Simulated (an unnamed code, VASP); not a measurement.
## TiNCl: VASP beside the unnamed code

One calculation is typed for both programs; each brings its own data sets and cutoff. How far apart do they land?

Program: the unnamed code. Level of theory: plane waves, with VASP 6.6.1 beside it; single point at PBEsol. Results are calculated unless marked as measured.

## (1) The structure

The structure is orthorhombic, space group Pmmn (No. 59). Conventional cell: a = 3.258 Å, b = 3.937 Å, c = 7.803 Å, α = 90.00°, β = 90.00°, γ = 90.00°. Nearest to Ti lie 4 N at 2.01 Å and 2 Cl at 2.42 Å. Nearest to Cl lie 2 Ti at 2.42 Å. N has 4 Ti at 2.01 Å nearest. Farther neighbours and most contacts between anions are not listed.

## (2) the unnamed code: single point, PBEsol

The unnamed code runs on its default PAW (the set named soft_2) files.

A single point gives forces, pressure and levels at one fixed geometry, so differences don't come from the geometry; what else differs is listed under the comparison.

input.yaml

```yaml
crystal:
  lattice:
    - [3.258, 0.0, 0.0]
    - [0.0, 3.937, 0.0]
    - [0.0, 0.0, 7.803]
  atoms:
    - { symbol: Ti, position: [0.5, 0.0, 0.9] }
    - { symbol: Ti, position: [0.0, 0.5, 0.1] }
    - { symbol: Cl, position: [0.0, 0.0, 0.67] }
    - { symbol: Cl, position: [0.5, 0.5, 0.33] }
    - { symbol: "N", position: [0.0, 0.0, 0.05] }
    - { symbol: "N", position: [0.5, 0.5, 0.95] }
hamiltonian:
  xc: pbesol
  pseudopotentials: { kind: paw }
kpoints:
  mp_grid: { grid: [6, 6, 4] }
scf:
  occupations: { method: gaussian, width: 0.05 }
  n_extra_bands: 5
output:
  forces: true
  stress: true
  eigenvalues: true
  write_density: true
  write_potential: true
  elf: true
  volumetric_format: npy
```

The run is started by

```bash
> dft run input.yaml --threads 4 --pin off --max-ram 9216MiB --backend cpu --events-out ev --progress --plain --runs-dir out
```

Numbers of over 12 decimals in the logs are rounded to 6 here.

Output:

```text
scf.n_extra_bands = 5 over 24 filled bands (N_el = 48.0): the run solves 29 bands
Engine: dft, aarch64-unknown-linux-gnu
Pseudopotentials: kind: paw
Pseudopotential: Ti, paw, valence charge 12, recommended cutoff 420 eV (normal), Ti.paw
Pseudopotential: Cl, paw, valence charge 7, recommended cutoff 420 eV (normal), Cl.paw
Pseudopotential: N, paw, valence charge 5, recommended cutoff 420 eV (normal), N.paw
Functional definition: PBEsol
  exchange = pbesol_x
  correlation = pbesol_c
Crystal: 6 atoms, lattice volume = 100.087 Å³
Basis set: ecut = 420 eV, 1977 PW (Γ), exchange–correlation on 48×54×108 points (8 copies of the dense FFT grid, shifted against one another)
Bands: 29, of which v1, the nominal top of the filled ones, is band 24 counted from 1 (23 counted from 0)
Symmetry: 8 space group operations
Space group: Pmmn (ITA 59), of the structure as read, at distance tolerance 4.6e-5 Å
k-points: 48 of 144
Non-local potential: Ti, projectors of the file, l = 0: 3, l = 1: 2, l = 2: 3, l = 3: 1
Non-local potential: Cl, projectors of the file, l = 0: 2, l = 1: 2, l = 2: 2
Non-local potential: N, projectors of the file, l = 0: 2, l = 1: 2, l = 2: 1
PAW form: soft (Blöchl's): semilocal exchange-correlation on the pseudo side does not see the compensation charge
PAW frozen core: Ti, regenerated for the run's functional, and the local potential with it (the file was generated under x = pbe(κ = 0.804, μ = 0.219515), c = pbe(β = 0.066725))
PAW frozen core: Cl, regenerated for the run's functional, and the local potential with it (the file was generated under x = pbe(κ = 0.804, μ = 0.219515), c = pbe(β = 0.066725))
PAW frozen core: N, regenerated for the run's functional, and the local potential with it (the file was generated under x = pbe(κ = 0.804, μ = 0.219515), c = pbe(β = 0.066725))
PAW one-centre angular grid: Ti, 590 points (default); XC on 64 Gauss nodes
PAW one-centre angular grid: Cl, 110 points (default); XC on 64 Gauss nodes
PAW one-centre angular grid: N, 110 points (default); XC on 64 Gauss nodes
Initial density: superposition of atomic densities (neutral atoms: chi_scale 0, normalization atom), corrected by the library's trained network
Initial wavefunctions: pseudopotential atomic-orbital guess
Functional: x = pbesol(κ = 0.804, μ = 0.123457), c = pbesol(β = 0.046)
SCF iter   1: F=—  HF=-7836.156656 eV  |F-HF|=—  |Δ(HF+E_count)|=         —  Δρ=7.59e-3  dr2=6.68e-2  ethr=1.77e-3  ⟨swp⟩=5.9  Hψ=6040  notcnv=0
preconditioner: auto → Resta (q_TF=auto, 2.414 Å⁻¹)  ε∞=8.1  [insulator: Δε(μ)=0.496 eV  Ē_g=7.882 eV  σ=0.050 eV  W_gap=1.00  n_scr=20 (ndim 8)  ℏωp=21.0 eV  f_vac=0.109  D(μ)=0.00/eV (n_scr^D=0)  ε∞_Penn≈8.1]
SCF iter   2: F=—  HF=-7836.144359 eV  |F-HF|=—  |Δ(HF+E_count)|=   1.23e-2  Δρ=3.82e-3  dr2=1.59e-2  ethr=1.39e-4  ⟨swp⟩=2.1  Hψ=2494  notcnv=0  defer=38
SCF iter   3: F=—  HF=-7836.142060 eV  |F-HF|=—  |Δ(HF+E_count)|=   2.30e-3  Δρ=2.14e-3  dr2=5.34e-3  ethr=3.31e-5  ⟨swp⟩=2.2  Hψ=2212  notcnv=0  defer=38
SCF iter   4: F=—  HF=-7836.141354 eV  |F-HF|=—  |Δ(HF+E_count)|=   7.06e-4  Δρ=5.39e-4  dr2=2.72e-4  ethr=1.11e-5  ⟨swp⟩=2.0  Hψ=2009  notcnv=0  defer=38
SCF iter   5: F=—  HF=-7836.141436 eV  |F-HF|=—  |Δ(HF+E_count)|=   8.25e-5  Δρ=1.19e-4  dr2=1.86e-5  ethr=5.67e-7  ⟨swp⟩=2.0  Hψ=1956  notcnv=0  defer=38
SCF iter   6: F=—  HF=-7836.141452 eV  |F-HF|=—  |Δ(HF+E_count)|=   1.56e-5  Δρ=4.76e-5  dr2=3.12e-6  ethr=3.87e-8  ⟨swp⟩=2.0  Hψ=2070  notcnv=0  defer=39
SCF iter   7: F=—  HF=-7836.141454 eV  |F-HF|=—  |Δ(HF+E_count)|=   2.03e-6  Δρ=1.65e-5  dr2=4.95e-7  ethr=6.50e-9  ⟨swp⟩=2.0  Hψ=1920  notcnv=0  defer=39
SCF iter   8: F=-7836.141454 eV  HF=-7836.141454 eV  |F-HF|=1.87e-8  |Δ(HF+E_count)|=   2.31e-7  Δρ=4.67e-6  dr2=2.99e-8  ethr=2.08e-10  ⟨swp⟩=13.2  Hψ=10048  notcnv=0
SCF 1 converged in 8 iterations: F = -7836.141454 eV  dr2 = 2.99e-8
  greatest PAW one-centre occupation: 0.999 electrons in one spin orbital (limit 2), on the Ti atom at site 1 (counted from 0), in its partial waves of l = 0
SCF converged after 8 iterations
Free energy (F): -7836.141454 eV
Harris-Foulkes:  -7836.141454 eV  (|F-HF|=1.87e-8)
Internal energy: -7836.141454 eV  (E = F + TS)
E sigma→0 (E₀):  -7836.141454 eV
Fermi energy:    6.861252 eV
--- Per-component energies (eV) ---
  E_band       = -503.459142
  E_kinetic    = 1126.702488
  E_local      = -4973.757670  (includes V_loc(G=0)·N_el)
  E_nonlocal   = 160.612590
  E_hartree    = 2095.239266
  E_xc         = -526.062319
  E_vxc        = -639.977773  (∫ρ·V_xc dr)
  E_paw        = -3569.311203  (= ΣΔE_a)
  E_vpaw       = -367.520938  (= ΣTr[D̂ρ^β])
  E_aug_tail   = 0.000683  (compensation charges beyond the density's cutoff)
  E_ewald      = -2150.057120
  E_core_change = 0.491830  (= ΣΔE_core)
  E_smearing   = -0.000000  (= −TS)
  E_closure    = 0.000000  (closes the sum)
  Σ components = -7836.141454   (vs F -7836.141454, Δ=0.00e0)
--- Forces (eV/Å), atoms counted from 1 ---
  atom   1  Ti    -0.00000000     0.00000000     0.67152730
  atom   2  Ti     0.00000000     0.00000000    -0.67152730
  atom   3  Cl    -0.00000000     0.00000000    -0.13414427
  atom   4  Cl     0.00000000     0.00000000     0.13414427
  atom   5  N     -0.00000000     0.00000000    -0.17271642
  atom   6  N      0.00000000     0.00000000     0.17271642
  max |Σ_I F_I| component: 8.33e-17 eV/Å
--- Stress (GPa, compression-positive) ---
       -2.315171       0.000000      -0.000000
        0.000000      -2.410043      -0.000000
       -0.000000      -0.000000      -0.111758
  P = ⅓ Tr σ = -1.6123 GPa (-16.123 kbar)
--- Band table (eV; the first three rows and the last of 48) ---
  k-point 0: bands = [... 20 lower, 4.5353, 4.8097, 5.7061, 6.5828, 7.1398, 8.2387, 8.7279, 8.7419, ... 1 higher]
  k-point 1: bands = [... 20 lower, 4.6066, 4.6106, 5.6514, 6.5826, 7.1399, 8.2330, 8.6761, 8.7348, ... 1 higher]
  k-point 2: bands = [... 20 lower, 4.3018, 4.6900, 5.5901, 6.5826, 7.1399, 8.2274, 8.6294, 8.7312, ... 1 higher]
  k-point 47: bands = [... 20 lower, 4.1256, 4.1256, 4.4740, 4.4740, 8.5649, 8.5649, 8.6820, 8.6820, ... 1 higher]
```

Wall time 3.5 s (4 threads of Arm Neoverse V1, shared host); peak memory 0.47 GiB.

The column dr2 measures how far the density is from self-consistency, as an energy; F and HF (Harris–Foulkes) agree once it is small.

The run ends at a pressure of -1.61 GPa, with forces up to 0.67 eV/Å.

## (3) VASP: single point, PBEsol

The same cell, functional, mesh and smearing now go to VASP, with its own data sets and cutoff.

Lines of VASP's logs that name or quote its potential files are left out.

INCAR

```
SYSTEM = TiNCl
PREC = Accurate
ENCUT = 520
EDIFF = 1E-05
NELM = 100
ISMEAR = 0
SIGMA = 0.05
LREAL = .FALSE.
ALGO = Normal
GGA = PS
NBANDS = 30
LORBIT = 11
LWAVE = .FALSE.
LCHARG = .FALSE.
KPAR = 4
```

POSCAR

```
TiNCl
1.0
    3.2580000000      0.0000000000      0.0000000000
    0.0000000000      3.9370000000      0.0000000000
    0.0000000000      0.0000000000      7.8030000000
Ti Cl N
2 2 2
Direct
    0.5000000000      0.0000000000      0.9000000000
    0.0000000000      0.5000000000      0.1000000000
    0.0000000000      0.0000000000      0.6700000000
    0.5000000000      0.5000000000      0.3300000000
    0.0000000000      0.0000000000      0.0500000000
    0.5000000000      0.5000000000      0.9500000000
```

KPOINTS

```
Automatic mesh
0
Gamma
6 6 4
0 0 0
```

The projector-augmented-wave data sets are Ti_sv, Cl and N (PBE family, release 64).

The run is started by

```bash
> mpirun -np 4 vasp_std
```

Output:

```text
[banner, memory and clock lines left out]
running    4 mpi-ranks, on    1 nodes
 distrk:  each k-point on    1 cores,    4 groups
 distr:  one band on    1 cores,    1 groups

 POSCAR found type information on POSCAR TiClN
 POSCAR found :  3 types and       6 ions
|                                                                             |
|               ----> ADVICE to this user running VASP <----                  |
|                                                                             |
|     You enforced a specific xc type in the INCAR file but a different       |
|     [... a line on the potential file left out ...]
|     I HOPE YOU KNOW WHAT YOU ARE DOING!                                     |
|                                                                             |

 LDA part: xc-table for (Slater+PW92), standard interpolation
 POSCAR, INCAR and KPOINTS ok, starting setup
 FFT: planning ... GRIDC
 FFT: planning ... GRID_SOFT
 FFT: planning ... GRID
 WAVECAR not read
 entering main loop
       N       E                     dE             d eps       ncg     rms          rms(c)
DAV:   1     0.593023277439E+03    0.59302E+03   -0.23456E+04  2880   0.169E+03
DAV:   2     0.411537671249E+02   -0.55187E+03   -0.52940E+03  3024   0.496E+02
DAV:   3    -0.542226298337E+02   -0.95376E+02   -0.92154E+02  4842   0.174E+02
DAV:   4    -0.610574107668E+02   -0.68348E+01   -0.68215E+01  4270   0.459E+01
DAV:   5    -0.614384084689E+02   -0.38100E+00   -0.38094E+00  4040   0.930E+00    0.286E+01
DAV:   6    -0.491094345421E+02    0.12329E+02   -0.10199E+02  3706   0.780E+01    0.130E+01
DAV:   7    -0.480300493677E+02    0.10794E+01   -0.22903E+01  3754   0.363E+01    0.850E+00
DAV:   8    -0.477051900927E+02    0.32486E+00   -0.42495E+00  3718   0.174E+01    0.318E+00
DAV:   9    -0.476350486754E+02    0.70141E-01   -0.40911E-01  4294   0.506E+00    0.155E+00
DAV:  10    -0.476236740217E+02    0.11375E-01   -0.21357E-01  3736   0.383E+00    0.683E-01
DAV:  11    -0.476201404437E+02    0.35336E-02   -0.26482E-02  3688   0.126E+00    0.119E-01
DAV:  12    -0.476202019258E+02   -0.61482E-04   -0.12902E-03  4156   0.277E-01    0.672E-02
DAV:  13    -0.476202636365E+02   -0.61711E-04   -0.30895E-04  3772   0.127E-01    0.274E-02
DAV:  14    -0.476202629906E+02    0.64590E-06   -0.30973E-05  2678   0.470E-02
   1 F= -.47620263E+02 E0= -.47620263E+02  d E =-.388773E-12
```

Parts of OUTCAR (step 3):

```text
ion  position               nearest neighbor table
   1  0.500  0.000  0.900-   5 2.01   5 2.01   6 2.01   6 2.01   3 2.42   3 2.42
   2  0.000  0.500  0.100-   6 2.01   6 2.01   5 2.01   5 2.01   4 2.42   4 2.42
   3  0.000  0.000  0.670-   1 2.42   1 2.42
   4  0.500  0.500  0.330-   2 2.42   2 2.42
   5  0.000  0.000  0.050-   1 2.01   1 2.01   2 2.01   2 2.01
   6  0.500  0.500  0.950-   2 2.01   2 2.01   1 2.01   1 2.01

  LATTYP: Found a simple orthorhombic cell.
 ALAT       =     3.2580000000
 B/A-ratio  =     1.2084100675
 C/A-ratio  =     2.3950276243

 Subroutine GETGRP returns: Found  8 space group operations
 (whereof  4 operations were pure point group operations)

The static configuration has the point symmetry C_2v.
 The point group associated with its full space group is D_2h.

 Found     48 irreducible k-points:

   k-points           NKPTS =     48   k-points in BZ     NKDIM =     48   number of bands    NBANDS=     30

   dimension x,y,z NGX =    24 NGY =   30 NGZ =   60
   dimension x,y,z NGXF=    48 NGYF=   60 NGZF=  120

   ENCUT  =  520.0 eV  38.22 Ry    6.18 a.u.   6.06  7.32 14.51*2*pi/ulx,y,z

   NELECT =      48.0000    total number of electrons

 k-points in reciprocal lattice and weights: Automatic mesh
   0.00000000  0.00000000  0.00000000       0.007
   0.16666667  0.00000000  0.00000000       0.014
   0.33333333  0.00000000  0.00000000       0.014
   0.50000000  0.00000000  0.00000000       0.007
   0.00000000  0.16666667  0.00000000       0.014
   0.16666667  0.16666667  0.00000000       0.028
   0.33333333  0.16666667  0.00000000       0.028
   0.50000000  0.16666667  0.00000000       0.014
   0.00000000  0.33333333  0.00000000       0.014
[...]
0.33333333  0.50000000  0.50000000       0.014
   0.50000000  0.50000000  0.50000000       0.007

 average (electrostatic) potential at core
       1 -77.3416       2 -77.3416       3 -91.4986       4 -91.4986       5 -64.0433
       6 -64.0433

 E-fermi :   4.0454

 k-point     1 :       0.0000    0.0000    0.0000
  band No.  band energies     occupation
    ...
     20       1.3963      2.00000
     21       1.7660      2.00000
     22       2.0368      2.00000
     23       2.9352      2.00000
     24       3.8141      2.00000
     25       4.3596      0.00000
     26       5.4534      0.00000
     27       5.9431      0.00000
     28       5.9635      0.00000
     29       6.0585      0.00000
    ...

 k-point     2 :       0.1667    0.0000    0.0000
  band No.  band energies     occupation
    ...
     20       1.2484      2.00000
     21       1.4103      2.00000
     22       2.2112      2.00000
     23       2.2780      2.00000
     24       2.8566      2.00000
     25       5.1676      0.00000
     26       5.7591      0.00000
     27       5.8924      0.00000
     28       6.0629      0.00000
     29       6.1260      0.00000
    ...

 k-point     3 :       0.3333    0.0000    0.0000
  band No.  band energies     occupation
    ...
     20       1.2182      2.00000
     21       1.6010      2.00000
     22       2.1891      2.00000
     23       2.2978      2.00000
     24       2.3688      2.00000
     25       5.7782      0.00000
     26       5.8178      0.00000
     27       5.8871      0.00000
     28       5.9097      0.00000
     29       6.0858      0.00000
    ...

  Total       -1.4039907     -1.4091355     -0.0579472      0.0000000      0.0000000      0.0000000
  in kB      -22.4748450    -22.5572022     -0.9276090      0.0000000      0.0000000      0.0000000
  external PRESSURE =     -15.3198854 kB  Pullay stress =       0.0000000 kB

  energy-cutoff  :      520.00
  volume of cell :      100.09
      direct lattice vectors                 reciprocal lattice vectors
     3.258000000  0.000000000  0.000000000     0.306936771  0.000000000  0.000000000
     0.000000000  3.937000000  0.000000000     0.000000000  0.254000508  0.000000000
     0.000000000  0.000000000  7.803000000     0.000000000  0.000000000  0.128155837

 POSITION                                       TOTAL-FORCE (eV/Angst)
 -----------------------------------------------------------------------------------
      1.62900      0.00000      7.02270         0.000000      0.000000      0.634240
      0.00000      1.96850      0.78030         0.000000      0.000000     -0.634240
      0.00000      0.00000      5.22801         0.000000      0.000000     -0.135851
      1.62900      1.96850      2.57499         0.000000      0.000000      0.135851
      0.00000      0.00000      0.39015         0.000000      0.000000     -0.156748
      1.62900      1.96850      7.41285         0.000000      0.000000      0.156748
 -----------------------------------------------------------------------------------
    total drift:                                0.000000      0.000000      0.000000

  FREE ENERGIE OF THE ION-ELECTRON SYSTEM (eV)
  ---------------------------------------------------
  free  energy   TOTEN  =       -47.6202629906 eV

  energy  without entropy=      -47.6202629906  energy(sigma->0) =      -47.62026299

 total charge
# of ion       s       p       d       tot
------------------------------------------
    1        2.210   6.254   1.859  10.324
    2        2.210   6.254   1.859  10.324
    3        1.595   3.508   0.000   5.102
    4        1.595   3.508   0.000   5.102
    5        1.268   2.466   0.000   3.735
    6        1.268   2.466   0.000   3.735
--------------------------------------------------
tot         10.146  24.456   3.719  38.320

[... 3 further parts left out ...]
```

LASPH is off, so gradient terms of the non-spherical density inside the spheres are left out; for open d or f shells this can shift gaps and moments.

## (4) Side by side

Known differences besides the potentials themselves: the cutoff is 420 eV in the unnamed code and 520 eV in VASP; the unnamed code makes its cores anew for this functional, VASP keeps those of its PBE data sets; VASP leaves aspherical gradient terms in its spheres out (LASPH is not set), the unnamed code keeps them. Total energies have different zeros and are not compared.

The two programs side by side:

| quantity | unnamed code | VASP | difference |
| --- | --- | --- | --- |
| pressure (GPa) | -1.61 | -1.53 | -0.08 |
| pressure without the unnamed code's Pulay correction (GPa) | -1.80 | -1.53 | -0.27 |
| gap on the k mesh (eV) | 0.557 | 0.545 | +0.011 |

Forces (eV/Å; atoms numbered as in POSCAR):

| atom | unnamed code x, y, z | VASP x, y, z |
| --- | --- | --- |
| Ti1 | 0.000, 0.000, 0.672 | 0.000, 0.000, 0.634 |
| Ti2 | 0.000, 0.000, -0.672 | 0.000, 0.000, -0.634 |
| Cl3 | 0.000, 0.000, -0.134 | 0.000, 0.000, -0.136 |
| Cl4 | 0.000, 0.000, 0.134 | 0.000, 0.000, 0.136 |
| N5 | 0.000, 0.000, -0.173 | 0.000, 0.000, -0.157 |
| N6 | 0.000, 0.000, 0.173 | 0.000, 0.000, 0.157 |

The forces differ by 14 meV/Å r.m.s., which is 6.1 % of the r.m.s. force of 0.22 eV/Å (both taken over all components). A gap on the mesh is an upper bound, since the band edges may lie between its points. The unnamed code's pressure holds a Pulay correction of 0.19 GPa; VASP's holds none.

## (5) What the set-up changes

Further runs change the set-up of one program: the unnamed code's method, potentials or start, or VASP's data sets, cutoff or form of LDA. The table gives the unnamed code less VASP for each quantity, since a change that brings one quantity closer may part another.

| run | r.m.s. force difference (meV/Å) | pressure (GPa) | gap on the k mesh (eV) | pressure without the unnamed code's Pulay correction (GPa) |
| --- | --- | --- | --- | --- |
| as above | 14 | -0.080 | 0.011 | -0.27 |
| cores kept as stored | 11 | -0.016 | 0.0094 | -0.20 |
| unnamed code's all-electron LAPW method | 14 | -0.081 | 0.0081 |  |
| unnamed code's larger PAW set (cutoff 910 eV) | 13 | -0.066 | 0.0080 | -0.12 |
| norm-conserving potentials (cutoff 1143 eV) | 12 | -0.076 | 0.032 |  |

Wall times of the further runs, in the table's order: the unnamed code 2.7 s, the unnamed code 43 s, the unnamed code 15 s and the unnamed code 12 s, on 4 threads of Arm Neoverse V1, shared host.

## (6) What came out

| Quantity | Value |
| --- | --- |
| r.m.s. force difference (single point, PBEsol) | 6.1 % of the r.m.s. force |

What this shows: The r.m.s. force difference is 6.1 % of the r.m.s. force (single point, PBEsol), beyond the 3 % picked in this series as the mark of a large difference. Single point, PBEsol, cores kept as stored: the difference in pressure goes from -0.080 to -0.016 GPa; the difference in pressure without the unnamed code's Pulay correction goes from -0.27 to -0.20 GPa. Single point, PBEsol, the unnamed code's all-electron LAPW method: the difference in gap on the k mesh goes from 0.011 to 0.0081 eV. Single point, PBEsol, the unnamed code's larger PAW set (cutoff 910 eV): the difference in gap on the k mesh goes from 0.011 to 0.0080 eV; the difference in pressure without the unnamed code's Pulay correction goes from -0.27 to -0.12 GPa. How closely two codes agree says nothing of how well the functional describes the real material.

[Lines on the potential files, build, host, timing and source positions are cut from VASP's logs without a mark.]

[Logs are printed without paths, hosts, clocks, repeated set-up lines and the standing remarks that a program may print on its own settings, such as how far it seeks lower states.]

[Hosts, paths, dates, database ids (printed as entryN), source tags and the programs' standing remarks are cut or masked in the printed files.]
